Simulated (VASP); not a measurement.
Write the native input for VASP 6.6.1 that does the following.

```yaml
Task: single point
Functional: PBE
Potentials_or_basis: VASP PAW PBE potentials, release 64 (Zr_sv, Os)
Cutoff: 520 eV
k_mesh: 2 × 2 × 2
Occupations: methfessel-paxton, width 0.15 eV
Spin: no spin polarisation
Dipole_correction: no
Further_INCAR_settings: LREAL = Auto; ALGO = Fast; EDIFF = 1e-07; NBANDS = 87
```

The structure of Zr7Os8 (a cell with a defect) lies in POSCAR:

```
Zr7Os8
1.0
    6.6000400000      0.0000000000      0.0000000000
    0.0000000000      6.6000400000      0.0000000000
    0.0000000000      0.0000000000      6.6000400000
Zr Os
7 8
Direct
    0.2493089436      0.2501753020      0.2500584845
    0.2493345495      0.2501809080      0.7500595451
    0.2493490949      0.7501968170      0.2500316665
    0.2493136405      0.7501606051      0.7500478785
    0.7493221253      0.2501683323      0.2500572724
    0.7493406101      0.7501569687      0.2500657572
    0.7493189435      0.7501695444      0.7500506058
    0.0014568094     -0.0019905940      0.0021936231
    0.0014133248     -0.0019427155      0.4979877395
    0.0013998400      0.5022087745      0.0021608960
    0.0013851431      0.5022452894      0.4979792547
    0.4972541076     -0.0019158975      0.0021536233
    0.4972216835     -0.0019119581      0.4979716790
    0.4971945625      0.5022704408      0.0021402901
    0.4971765323      0.5022639257      0.4979668305
```

One way to write it, as run:

INCAR

```
PREC = Accurate
ENCUT = 520
EDIFF = 1E-7
ISMEAR = 1
SIGMA = 0.15
LREAL = Auto
LASPH = T
NELM = 100
ALGO = Fast
ISIF = 2
LWAVE = F
LCHARG = F
GGA = PE
NBANDS = 87
```

KPOINTS

```
Automatic mesh
0
Gamma
  2 2 2
```

Potentials or basis: VASP PAW PBE potentials, release 64 (Zr_sv, Os).

The run is started by

```sh
$ cat potpaw_PBE.64/Zr_sv/POTCAR potpaw_PBE.64/Os/POTCAR > POTCAR
$ mpirun -np 1 vasp_std > vasp.out
```

It gave:

- Pressure: -8.8 GPa
- Largest force: 0.013 eV/Å
- Band gap on the k mesh: none (metal or under the smearing width)

Caveat: the k mesh is coarse (spacing up to 0.48 Å⁻¹), so the values aren't converged.

It took 8.5 min on 1 thread of Intel(R) Xeon(R) 6975P-C (Granite Rapids), with other jobs on the host, peak memory 0.43 GiB.
